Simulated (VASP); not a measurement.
# Li3ClO (Cmmm) in VASP: a series of runs

Runs on Li3ClO. Level: PBEsol. Tasks: single point.

All numbers are computed with VASP 6.6.1; they aren't measurements. Logs are shortened: lines on timing, memory, paths and dates and some standing lists are left out, and cuts for length are marked.

## 1. The cell of the first run

Symmetry: Cmmm, No. 65, orthorhombic system. The conventional cell has a = 5.472 Å, b = 5.582 Å, c = 3.908 Å, α = 90.00°, β = 90.00°, γ = 90.00°. Li (site symmetry mmm) has 2 O at 1.95 Å within 2.6 Å. Li (site symmetry 2/m) has 2 O at 1.95 Å within 2.6 Å. Within 3.6 Å of Cl (site symmetry mmm) lie 12 Li at 2.74 to 2.79 Å and 8 O at 3.36 to 3.41 Å. O (site symmetry mmm) has 6 Li at 1.95 Å within 2.6 Å.

## 2. Single point, PBEsol (strain -0.0200 x Voigt [0, 0, 0, 1, 0, 0])

The input, INCAR:

```
  PREC = Accurate
  ENCUT = 520
  EDIFF = 1E-6
  ISMEAR = 0
  SIGMA = 0.05
  LREAL = False
  LASPH = True
  NELM = 80
  ALGO = Normal
  ISIF = 2
  LWAVE = False
  LCHARG = False
  GGA = PS
  NBANDS = 19
```

The input, KPOINTS:

```
Automatic mesh
0
Gamma
  6 6 6
```

The input, POSCAR:

```
Li3ClO
1.0
    3.9083370000      0.0000000000      0.0000000000
    0.0000000000      3.9083370000     -0.0390833700
    0.0000000000     -0.0390833700      3.9083370000
Li Cl O
3 1 1
Direct
    0.0000000000      0.5000000000      0.5000000000
    0.5000000000      0.0000000000      0.5000000000
    0.5000000000      0.5000000000      0.0000000000
    0.0000000000      0.0000000000      0.0000000000
    0.5000000000      0.5000000000      0.5000000000
```

Potentials or basis: VASP PAW PBE potentials, release 64 (Li_sv, Cl, O).

Launch:

```console
$ cat potpaw_PBE.64/Li_sv/POTCAR potpaw_PBE.64/Cl/POTCAR potpaw_PBE.64/O/POTCAR > POTCAR
$ mpirun -np 1 vasp_std > vasp.out
```

OUTCAR:

```text
PREC = Accurate
   ENCUT = 520
   EDIFF = 1E-6
   ISMEAR = 0
   LREAL = False
   LASPH = True
   NELM = 80
   ISIF = 2
   GGA = PS

 ion  position               nearest neighbor table
   1  0.000  0.500  0.500-   5 1.95   5 1.95
   2  0.500  0.000  0.500-   5 1.95   5 1.95
   3  0.500  0.500  0.000-   5 1.95   5 1.95
   4  0.000  0.000  0.000-
   5  0.500  0.500  0.500-   1 1.95   1 1.95   3 1.95   3 1.95   2 1.95   2 1.95

  LATTYP: Found a base centered orthorhombic cell.
 ALAT       =     5.4719509598
 B/A-ratio  =     1.0202020202
 C/A-ratio  =     0.7142492739

  Lattice vectors:

 A1 = (   0.0000000000,   3.9083370000,  -0.0390833700)
 A2 = (   0.0000000000,  -0.0390833700,   3.9083370000)
 A3 = (   3.9083370000,   0.0000000000,   0.0000000000)

Analysis of symmetry for initial positions (statically):
=====================================================================
 Subroutine PRICEL returns:
 Original cell was already a primitive cell.

 Routine SETGRP: Setting up the symmetry group for a
 base centered orthorhombic supercell.

 Subroutine GETGRP returns: Found  8 space group operations
 (whereof  8 operations were pure point group operations)
 out of a pool of  8 trial point group operations.

The static configuration has the point symmetry D_2h.

Analysis of symmetry for dynamics (positions and initial velocities):
=====================================================================
 Subroutine PRICEL returns:
 Original cell was already a primitive cell.

 Routine SETGRP: Setting up the symmetry group for a
 base centered orthorhombic supercell.

 Subroutine GETGRP returns: Found  8 space group operations
 (whereof  8 operations were pure point group operations)
 out of a pool of  8 trial point group operations.

The dynamic configuration has the point symmetry D_2h.

 Subroutine INISYM returns: Found  8 space group operations
 (whereof  8 operations are pure point group operations),
 and found     1 'primitive' translations

----------------------------------------------------------------------------------------

                                     Primitive cell

  volume of cell :      59.6943

  direct lattice vectors                    reciprocal lattice vectors
     3.908337000  0.000000000  0.000000000     0.255863299  0.000000000  0.000000000
     0.000000000  3.908337000 -0.039083370     0.000000000  0.255888888  0.002558889
     0.000000000 -0.039083370  3.908337000     0.000000000  0.002558889  0.255888888

  length of vectors
     3.908337000  3.908532412  3.908532412     0.255863299  0.255901682  0.255901682

  position of ions in fractional coordinates (direct lattice)
     0.000000000  0.500000000  0.500000000
     0.500000000  1.000000000  0.500000000
     0.500000000  0.500000000  1.000000000
     0.000000000  0.000000000  0.000000000
     0.500000000  0.500000000  0.500000000

  ion indices of the primitive-cell ions
   primitive index   ion index
                 1           1
                 2           2
                 3           3
                 4           4
                 5           5

----------------------------------------------------------------------------------------

 KPOINTS: Automatic mesh

Automatic generation of k-mesh.
 Grid dimensions read from file:
 generate k-points for:    6    6    6

 Generating k-lattice:

  Cartesian coordinates                     Fractional coordinates (reciprocal lattice)
     0.042643883  0.000000000  0.000000000     0.166666667  0.000000000  0.000000000
     0.000000000  0.042648148  0.000426481     0.000000000  0.166666667 -0.000000000
     0.000000000  0.000426481  0.042648148     0.000000000 -0.000000000  0.166666667

  Length of vectors
     0.042643883  0.042650280  0.042650280

  Shift w.r.t. Gamma in fractional coordinates (k-lattice)
     0.000000000  0.000000000  0.000000000

 Subroutine IBZKPT returns following result:
 ===========================================

 Found     52 irreducible k-points:

 Following reciprocal coordinates:
            Coordinates               Weight
  0.000000  0.000000  0.000000      1.000000
  0.166667  0.000000  0.000000      2.000000
  0.333333  0.000000  0.000000      2.000000
  0.500000  0.000000  0.000000      1.000000
  0.000000  0.166667 -0.000000      4.000000
  0.166667  0.166667 -0.000000      8.000000
[... 16 lines left out ...]
  0.333333  0.333333  0.166667      8.000000
  0.500000  0.333333  0.166667      4.000000
 [... further k-points ...]
   k-points           NKPTS =     52   k-points in BZ     NKDIM =     52   number of bands    NBANDS=     19
   number of dos      NEDOS =    301   number of ions     NIONS =      5
   total plane-waves  NPLWV =  27000
   dimension x,y,z NGX =    30 NGY =   30 NGZ =   30
   dimension x,y,z NGXF=    60 NGYF=   60 NGZF=   60
   ions per type =               3   1   1
   NGX,Y,Z   is equivalent  to a cutoff of  12.76, 12.76, 12.76 a.u.
   NGXF,Y,Z  is equivalent  to a cutoff of  25.52, 25.52, 25.52 a.u.
 SYSTEM =  unknown system
   PREC   = accura    normal or accurate (medium, high low for compatibility)
   ISTART =      0    job   : 0-new  1-cont  2-samecut
   ICHARG =      2    charge: 1-file 2-atom 10-const
   ISPIN  =      1    spin polarized calculation?
   LNONCOLLINEAR =      F non collinear calculations
   LSORBIT =      F    spin-orbit coupling
   LASPH  =      T    aspherical Exc in radial PAW
   ENCUT  =  520.0 eV  38.22 Ry    6.18 a.u.   7.27  7.27  7.27*2*pi/ulx,y,z
   NELM   =     80;   NELMIN=  2; NELMDL= -5     # of ELM steps
   EDIFF  = 0.1E-05   stopping-criterion for ELM
   LREAL  =      F    real-space projection
   EDIFFG = 0.1E-04   stopping-criterion for IOM
   NSW    =      0    number of steps for IOM
   IBRION =     -1    ionic relax: 0-MD 1-quasi-New 2-CG
   NFREE  =      0    steps in history (QN), initial steepest desc. (CG)
   ISIF   =      2    stress and relaxation
   ISYM   =      2    0-nonsym 1-usesym 2-fastsym
   POTIM  = 0.5000    time-step for ionic-motion
   TEBEG  =    0.0;   TEEND  =   0.0 temperature during run
   PSTRESS=    0.0 pullay stress
   NELECT =      22.0000    total number of electrons
   NUPDOWN=      -1.0000    fix difference up-down
   EMIN   =  10.00;   EMAX   =-10.00  energy-range for DOS
   EFERMI =   0.00;   METHOD = LEGACY
   ISMEAR =     0;   SIGMA  =   0.05  broadening in eV -4-tet -1-fermi 0-gaus
   EFERMI_NEDOS =   21; number of points for ismear=-14 and -15
   IALGO  =     38    algorithm
   IMIX   =      4    mixing-type and parameters
     AMIX     =   0.40;   BMIX     =  1.00
     AMIX_MAG =   1.60;   BMIX_MAG =  1.00
  volume/ion in A,a.u.               =      11.94        80.57
  Fermi-wavevector in a.u.,A,eV,Ry     =   1.173739  2.218045 18.744246  1.377663
  Thomas-Fermi vector in A             =   2.310147
   LORBIT       =      0    0 simple, 1 ext, 2 COOP (PROOUT), +10 PAW based schemes
   GGA     = PS    functional components
   LHFCALC =     F    Hartree Fock is set to
   AEXX    =    0.0000 exact exchange contribution
   IVDW    =     0    specifies the selected vdW correction
   LEPSILON=     F    determine dielectric tensor
   LRPA    =     F    only Hartree local field effects (RPA)
 non-spin polarized calculation
 Gauss-broadening in eV      SIGMA  =   0.05
  energy-cutoff  :      520.00
  volume of cell :       59.69
 maximum number of plane-waves:      1622
 NGX is ok and might be reduce to    30
   NGX = 15   NGY = 15   NGZ = 15

 number of electron      21.9999975 magnetization

 Free energy of the ion-electron system (eV)
  ---------------------------------------------------
  ext. energy  EPLUGINS =         0.00000000
  ---------------------------------------------------
  free energy    TOTEN  =       -22.29752152 eV

  energy without entropy =      -22.29752152  energy(sigma->0) =      -22.29752152

 E-fermi :   1.9558     XC(G=0):  -9.2681

 val. band max:        1.6597995159   @ k =   0.0000   0.5000   0.5000
 cond. band min:       6.2379122210   @ k =   0.0000   0.0000   0.0000
 fundamental gap:      4.5781127051
 Fermi energy:         1.9557591189

 k-point     1 :       0.0000    0.0000    0.0000
  band No.  band energies     occupation
      1     -41.2151      2.00000
      2     -41.1463      2.00000
      3     -41.1447      2.00000
      4     -13.4042      2.00000
      5     -12.5322      2.00000
      6      -1.3832      2.00000
[... 11 lines left out ...]
     18      13.7029      0.00000
     19      13.7203      0.00000

 k-point     2 :       0.1667    0.0000    0.0000
  band No.  band energies     occupation
      1     -41.2108      2.00000
      2     -41.1487      2.00000
      3     -41.1465      2.00000
      4     -13.3543      2.00000
      5     -12.5891      2.00000
      6      -1.4805      2.00000
[... 11 lines left out ...]
     18      13.0572      0.00000
     19      13.3808      0.00000

 k-point     3 :       0.3333    0.0000    0.0000
  band No.  band energies     occupation
      1     -41.2003      2.00000
      2     -41.1584      2.00000
      3     -41.1461      2.00000
      4     -13.2250      2.00000
      5     -12.7308      2.00000
      6      -1.7588      2.00000
[... 11 lines left out ...]
     18      12.9046      0.00000
     19      13.2317      0.00000

 k-point     4 :       0.5000    0.0000    0.0000
  band No.  band energies     occupation
      1     -41.1925      2.00000
      2     -41.1661      2.00000
      3     -41.1461      2.00000
      4     -13.1204      2.00000
      5     -12.8414      2.00000
      6      -1.9028      2.00000
[... 407 lines left out ...]
     18      13.6072      0.00000
     19      14.2818      0.00000

 k-point    23 :       0.3333    0.3333    0.1667
  band No.  band energies     occupation
      1     -41.1845      2.00000
      2     -41.1618      2.00000
      3     -41.1569      2.00000
      4     -13.1837      2.00000
      5     -12.7273      2.00000
      6      -2.0103      2.00000
[... 11 lines left out ...]
     18      14.4470      0.00000
     19      15.0203      0.00000

 k-point    24 :       0.5000    0.3333    0.1667
  band No.  band energies     occupation
      1     -41.1777      2.00000
      2     -41.1656      2.00000
      3     -41.1594      2.00000
      4     -13.1818      2.00000
      5     -12.7159      2.00000
      6      -2.1975      2.00000
[... 11 lines left out ...]
     18      14.9364      0.00000
     19      15.7454      0.00000

 [... further k-points ...]
[... 5 lines left out ...]
  --------------------------------------------------------------------------------------
  -------------------------------------------------------------------------------------
  Total       -0.9761908     -0.9772003     -0.9772003      0.0000000      0.3179497      0.0000000
  in kB      -26.2006891    -26.2277844    -26.2277844      0.0000000      8.5336819      0.0000000
  external PRESSURE =     -26.2187527 kB  Pullay stress =       0.0000000 kB

 VOLUME and BASIS-vectors are now :
 -----------------------------------------------------------------------------
  energy-cutoff  :      520.00
  volume of cell :       59.69
      direct lattice vectors                 reciprocal lattice vectors
     3.908337000  0.000000000  0.000000000     0.255863299  0.000000000  0.000000000
     0.000000000  3.908337000 -0.039083370     0.000000000  0.255888888  0.002558889
     0.000000000 -0.039083370  3.908337000     0.000000000  0.002558889  0.255888888

 POSITION                                       TOTAL-FORCE (eV/Angst)
 -----------------------------------------------------------------------------------
      0.00000      1.93463      1.93463         0.000000      0.000000      0.000000
      1.95417     -0.01954      1.95417         0.000000     -0.000000      0.000000
      1.95417      1.95417     -0.01954         0.000000      0.000000      0.000000
      0.00000      0.00000      0.00000         0.000000      0.000000      0.000000
      1.95417      1.93463      1.93463         0.000000     -0.000000      0.000000
 -----------------------------------------------------------------------------------
    total drift:                                0.000000      0.000000      0.000000

  FREE ENERGIE OF THE ION-ELECTRON SYSTEM (eV)
  ---------------------------------------------------
  free  energy   TOTEN  =       -22.2975215231 eV

  energy  without entropy=      -22.2975215231  energy(sigma->0) =      -22.29752152
```

Run time: 44 s. Hardware: 1 thread of Intel Xeon Platinum 8488C (Sapphire Rapids), shared host; peak memory 0.18 GiB.

What came out:

| Quantity | Value |
| --- | --- |
| Free energy | -22.2975 eV |
| Band gap on the k mesh | 4.58 eV (least direct gap 4.67 eV) |

Caveat: the cell differs from its parent crystal (strain -0.0200 x Voigt [0, 0, 0, 1, 0, 0]); the cutoff is under 1.25 times the usual one of these potentials, so pressure, stress and relaxed cells hold a basis-set (Pulay) error; the PAW data sets were made with another functional, which shifts forces and pressure a little. A k mesh can miss the band edges.

## 3. Single point, PBEsol (strain +0.0150 x Voigt [0, 0, 0, 1, 0, 0])

The input, INCAR:

```
SYSTEM = Li3ClO
ALGO = Normal
EDIFF = 1E-6
ENCUT = 520
GGA = PS
ISIF = 2
ISMEAR = 0
LASPH = .TRUE.
LCHARG = .FALSE.
LREAL = .FALSE.
LWAVE = .FALSE.
NBANDS = 19
NELM = 100
PREC = Accurate
SIGMA = 0.05
```

The input, KPOINTS:

```
k-points
0
G
  6 6 6
  0 0 0
```

Edit POSCAR of step 2 so:

```diff
@@ -3,4 +3,4 @@
     3.9083370000      0.0000000000      0.0000000000
-    0.0000000000      3.9083370000     -0.0390833700
-    0.0000000000     -0.0390833700      3.9083370000
+    0.0000000000      3.9083370000      0.0293125275
+    0.0000000000      0.0293125275      3.9083370000
 Li Cl O
```

Potentials or basis: VASP PAW PBE potentials, release 64 (Li_sv, Cl, O).

Launch:

```console
$ cat potpaw_PBE.64/Li_sv/POTCAR potpaw_PBE.64/Cl/POTCAR potpaw_PBE.64/O/POTCAR > POTCAR
$ mpirun -np 1 vasp_std > vasp.out
```

It took 49 s on 1 thread of Intel Xeon Platinum 8488C (Sapphire Rapids), shared host; peak memory 0.19 GiB.

Results (log left out):

```
Free energy            : -22.2989 eV
Band gap on the k mesh : 4.59 eV (least direct gap 4.68 eV)
```

Levels at points of the mesh, in eV from the valence-band top:
```tsv
k point	band 8	band 9	band 10	band 11	band 12	band 13	band 14	band 15
(0.00, 0.00, 0.00)	-2.98	-0.57	-0.53	-0.49	4.59	6.90	6.90	11.41
(0.50, 0.00, 0.00)	-2.39	-1.11	-1.09	-1.01	6.33	6.39	8.74	8.96
(0.00, 0.50, 0.00)	-2.40	-1.11	-1.10	-1.00	6.33	6.39	8.85	8.86
(0.50, 0.50, 0.00)	-2.19	-0.90	-0.02	-0.02	4.68	6.66	7.82	7.82
(0.00, 0.50, 0.50)	-2.19	-0.90	-0.05	0.00	4.68	6.66	7.76	7.87
(0.50, 0.50, 0.50)	-3.60	-0.75	-0.73	-0.72	8.45	8.54	8.62	8.64
```

Caveat: the cell differs from its parent crystal (strain +0.0150 x Voigt [0, 0, 0, 1, 0, 0]); the cutoff is under 1.25 times the usual one of these potentials, so pressure, stress and relaxed cells hold a basis-set (Pulay) error; the PAW data sets were made with another functional, which shifts forces and pressure a little.

## 4. Single point, PBEsol (strain -0.0100 x Voigt [0, 0, 0, 1, 0, 0])

The input, INCAR:

```
PREC = Accurate
ENCUT = 520
EDIFF = 1E-6
ISMEAR = 0
SIGMA = 0.05
LREAL = False
LASPH = True
NELM = 100
ALGO = Normal
ISIF = 2
LWAVE = False
LCHARG = False
GGA = PS
NBANDS = 19
```

The input, KPOINTS:

```
Automatic mesh
0
Gamma
  6 6 6
```

Edit POSCAR of step 3 so:

```diff
@@ -3,4 +3,4 @@
     3.9083370000      0.0000000000      0.0000000000
-    0.0000000000      3.9083370000      0.0293125275
-    0.0000000000      0.0293125275      3.9083370000
+    0.0000000000      3.9083370000     -0.0195416850
+    0.0000000000     -0.0195416850      3.9083370000
 Li Cl O
```

Launch:

```console
$ cat potpaw_PBE.64/Li_sv/POTCAR potpaw_PBE.64/Cl/POTCAR potpaw_PBE.64/O/POTCAR > POTCAR
$ mpirun -np 1 vasp_std > vasp.out
```

Run time: 42 s. Hardware: 1 thread of Intel Xeon Platinum 8488C (Sapphire Rapids), shared host; peak memory 0.19 GiB.

Results (log left out):

```
Free energy            : -22.2998 eV
Band gap on the k mesh : 4.60 eV (least direct gap 4.69 eV)
```

Levels at points of the mesh, in eV from the valence-band top:
```
           k point  band 8  band 9  band 10  band 11  band 12  band 13  band 14  band 15
(0.00, 0.00, 0.00)   -2.98   -0.55    -0.52    -0.49     4.60     6.90     6.90    11.46
(0.50, 0.00, 0.00)   -2.38   -1.10    -1.08    -1.00     6.34     6.40     8.79     8.93
(0.00, 0.50, 0.00)   -2.39   -1.09    -1.09    -1.00     6.34     6.40     8.86     8.86
(0.50, 0.50, 0.00)   -2.19   -0.89    -0.02    -0.02     4.69     6.67     7.82     7.82
(0.00, 0.50, 0.50)   -2.19   -0.89    -0.03     0.00     4.69     6.67     7.78     7.86
(0.50, 0.50, 0.50)   -3.60   -0.73    -0.73    -0.72     8.49     8.55     8.62     8.65
```

Caveat: the cell differs from its parent crystal (strain -0.0100 x Voigt [0, 0, 0, 1, 0, 0]); the cutoff is under 1.25 times the usual one of these potentials, so pressure, stress and relaxed cells hold a basis-set (Pulay) error; the PAW data sets were made with another functional, which shifts forces and pressure a little. A k mesh can miss the band edges.

[end of part 1 of 2]
